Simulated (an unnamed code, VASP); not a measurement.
# GaCo: VASP beside the unnamed code, part 2 of 2

Wanted: the spread between two codes on one cell, functional and k mesh. The cell is taken from a series of runs on this material, whose earlier steps may have relaxed, scaled, displaced or heated it; both programs get it as it stands.

VASP 6.6.1 and the unnamed code.

So far. Step 5 (VASP: single point, PBEsol, pair 2): The run ends at a pressure of -5.45 GPa. Step 6 (unnamed code: single point, PBEsol, pair 2): The run ends at a pressure of -5.53 GPa.

## Step 8: unnamed code: single point, PBEsol, pair 3

Level of this step: the unnamed code beside VASP: Kohn-Sham DFT, plane waves, PBEsol (unnamed code).

A single point takes one fixed geometry, so differences don't come from the geometry; what else differs is listed under the comparison. This pair takes another cell of the material, with 4 atoms against 2 for the pair before.

The cell is taken from a series of runs on this material, whose earlier steps may have relaxed, scaled, displaced or heated it; both programs get it as it stands.

File input.yaml:

```yaml
crystal:
  lattice:
    - [2.878, 0.0, 0.0]
    - [0.0, 2.878, 0.0]
    - [0.0, 0.0, 5.756]
  atoms:
    - { symbol: Ga, position: [0.5, 0.5, 0.25] }
    - { symbol: Ga, position: [0.5, 0.5, 0.75] }
    - { symbol: Co, position: [0.0, 0.0, 0.0], spin: 3.0 }
    - { symbol: Co, position: [0.0, 0.0, 0.5], spin: -3.0 }
kpoints:
  mp_grid: { grid: [10, 10, 6] }
hamiltonian:
  xc: pbesol
  pseudopotentials: { kind: paw, paw: { folder: soft_1 }, xc_functional: pbe }
scf:
  occupations: { method: gaussian, width: 0.05 }
  max_iter: 100
output:
  forces: true
  stress: true
  eigenvalues: true
  populations: true
magnetization:
  spin_polarized: true
```

Started as:

```bash
> dft run input.yaml --threads 4 --pin off --max-ram 10240MiB --backend cpu --events-out ev --progress --plain --runs-dir out
```

Numbers of over 12 decimals in the logs are rounded to 6 here.

Output:

```text
[...]
Crystal: 4 atoms, lattice volume = 47.676 Å³
Basis set: ecut = 420 eV, 927 PW (Γ), exchange–correlation on 40×40×80 points (8 copies of the dense FFT grid, shifted against one another)
Bands: 40, of which v1, the nominal top of the filled ones, is band 30 counted from 1 (29 counted from 0)
Symmetry: 16 space group operations
[...]
k-point 83 ↓: bands = [... 26 lower, 16.1772, 16.7599, 17.1477, 17.1477, 17.2893, 17.2893, 18.4945, 18.6158, ... 6 higher]
--- Löwdin populations: 4 sites ---
  site symbol       q [e]    m [muB]
     0     Ga     13.4354     0.0000
     1     Ga     13.4354     0.0000
     2     Co     16.4409     0.3322
     3     Co     16.4409    -0.3322
  spilling = 0.004123 (of n_electrons = 60.000000)
[key lines of the parts left out:]
SCF converged after 14 iterations
Magnetization: 0.0000 μB (30.0000 up, 30.0000 down)
Free energy (F): -17673.689982 eV
Fermi energy:    16.695727 eV
P = ⅓ Tr σ = -6.9225 GPa (-69.225 kbar)
```

Elapsed: 6.9 s, on 4 threads of Arm Neoverse V1, shared host; peak memory 0.54 GiB.

The run ends at a pressure of -6.92 GPa.

## Step 9: VASP: single point, PBEsol, pair 3

The same cell, functional, mesh and smearing now go to VASP, with its own data sets.

File INCAR:

```
SYSTEM = GaCo
PREC = Accurate
ENCUT = 600
EDIFF = 1E-06
NELM = 200
ISMEAR = 0
SIGMA = 0.05
LREAL = .FALSE.
ALGO = Normal
GGA = PS
NBANDS = 30
ISPIN = 2
MAGMOM = -0 0 0.33 -0.33
LASPH = .TRUE.
LMAXMIX = 4
LORBIT = 11
LWAVE = .FALSE.
LCHARG = .FALSE.
ISIF = 2
GGA_COMPAT = .FALSE.
KPAR = 2
```

File POSCAR:

```
GaCo
1.0
    2.8780000000      0.0000000000      0.0000000000
    0.0000000000      2.8780000000      0.0000000000
    0.0000000000      0.0000000000      5.7560000000
Ga Co
2 2
Direct
    0.5000000000      0.5000000000      0.2500000000
    0.5000000000      0.5000000000      0.7500000000
    0.0000000000      0.0000000000      0.0000000000
    0.0000000000      0.0000000000      0.5000000000
```

File KPOINTS:

```
Automatic mesh
0
Gamma
10 10 6
0 0 0
```

Potentials, in the order of the species: Ga_d and Co (PBE family, release 64).

Started as:

```bash
> mpirun -np 2 vasp_std
```

Output:

```text
[banner, memory and clock lines left out]
running    2 mpi-ranks, on    1 nodes
[...]
[... a notice as in an earlier step ...]

 LDA part: xc-table for (Slater+PW92), standard interpolation
 POSCAR, INCAR and KPOINTS ok, starting setup
[...]
entering main loop
       N       E                     dE             d eps       ncg     rms          rms(c)
DAV:   1     0.312649316730E+03    0.31265E+03   -0.21779E+04 10940   0.293E+03
DAV:   2     0.962099224462E+01   -0.30303E+03   -0.28914E+03 10098   0.507E+02
DAV:   3    -0.249966126255E+02   -0.34618E+02   -0.33784E+02 10722   0.158E+02
DAV:   4    -0.259509132863E+02   -0.95430E+00   -0.95005E+00 11868   0.296E+01
[...]
DAV:  16    -0.235043563057E+02   -0.71726E-05   -0.47219E-04 13766   0.142E-01    0.529E-03
DAV:  17    -0.235043575919E+02   -0.12862E-05   -0.97070E-06  9062   0.256E-02    0.208E-03
DAV:  18    -0.235043575600E+02    0.31917E-07   -0.17753E-06  5592   0.113E-02
   1 F= -.23504358E+02 E0= -.23503138E+02  d E =-.243930E-02  mag=    -0.0000
```

OUTCAR, selected parts (step 9):

```text
  Total       -2.0912888     -2.0912888     -2.2239763      0.0000000     -0.0000000      0.0000000
  in kB      -70.2784604    -70.2784604    -74.7374681      0.0000000     -0.0000000      0.0000000
  external PRESSURE =     -71.7647963 kB  Pullay stress =       0.0000000 kB

 POSITION                                       TOTAL-FORCE (eV/Angst)
 -----------------------------------------------------------------------------------
      1.43900      1.43900      1.43900        -0.000000     -0.000000      0.000000
      1.43900      1.43900      4.31700         0.000000      0.000000      0.000000
      0.00000      0.00000      0.00000        -0.000000     -0.000000      0.000000
      0.00000      0.00000      2.87800        -0.000000     -0.000000      0.000000
 -----------------------------------------------------------------------------------
    total drift:                                0.000000     -0.000000     -0.000000

  FREE ENERGIE OF THE ION-ELECTRON SYSTEM (eV)
  ---------------------------------------------------
  free  energy   TOTEN  =       -23.5043575600 eV

  energy  without entropy=      -23.5019182568  energy(sigma->0) =      -23.50313791

 magnetization (x)
# of ion       s       p       d       tot
------------------------------------------
    1        0.000   0.000   0.000   0.000
    2        0.000   0.000   0.000   0.000
    3        0.000  -0.002   0.159   0.158
    4       -0.000   0.002  -0.159  -0.158
--------------------------------------------------
tot          0.000   0.000   0.000   0.000

[... 3 further parts left out ...]
[key lines of the parts left out:]
E-fermi :   9.6061
```

The run ends at a pressure of -7.18 GPa.

## Step 10: Side by side

What differs besides the data sets and the points named for the pairs above, as far as they apply: VASP starts from the moments at which the unnamed code ended; the data sets hold 60 valence electrons in the unnamed code (on its PAW soft_1 files) and 44 in VASP; site moments are counted in spheres of each program's own size. Total energies have different zeros and are not compared.

The two programs side by side:

```csv
quantity,unnamed code,VASP,difference
pressure (GPa),-6.92,-7.18,+0.25
moment on Co4 (μB),-0.33,-0.16,-0.17
moment on Co3 (μB),0.33,0.16,+0.17
```

The two runs ended with unlike total or site moments, perhaps in different magnetic states; the other differences may follow from that, so they don't measure the programs' precision.

## Step 11: Results

```yaml
difference_in_pressure_single_point_pbesol_pair_1: -0.12 GPa
difference_in_pressure_single_point_pbesol_pair_2: -0.083 GPa
difference_in_moment_on_co4_single_point_pbesol_pair_3: -0.17 μB
```

**Reading.** The difference in pressure is -0.12 GPa (single point, PBEsol, pair 1), within the 1 GPa picked in this series as the mark of a large difference. The data sets hold unlike numbers of valence electrons (30 in the unnamed code and 22 in VASP and 60 in the unnamed code and 44 in VASP), so part of the differences may come from the potentials. The runs of the single point, PBEsol, pair 3 pair ended with unlike moments, so it says little about numerical agreement. What causes the difference of the single point, PBEsol, pair 3 pair stays open here. 1 further pair of this series is not shown here. How closely two codes agree says nothing of how well the functional describes the real material.

[Lines on the potential files, build, host, timing and source positions are cut from VASP's logs without a mark.]

[Logs are printed without paths, hosts, clocks, repeated set-up lines and the standing remarks that a program may print on its own settings, such as how far it seeks lower states.]

[Hosts, paths, dates, database ids (printed as entryN), source tags and the programs' standing remarks are cut or masked in the printed files.]

[VASP runs that did not converge can be left out without a line of their own.]
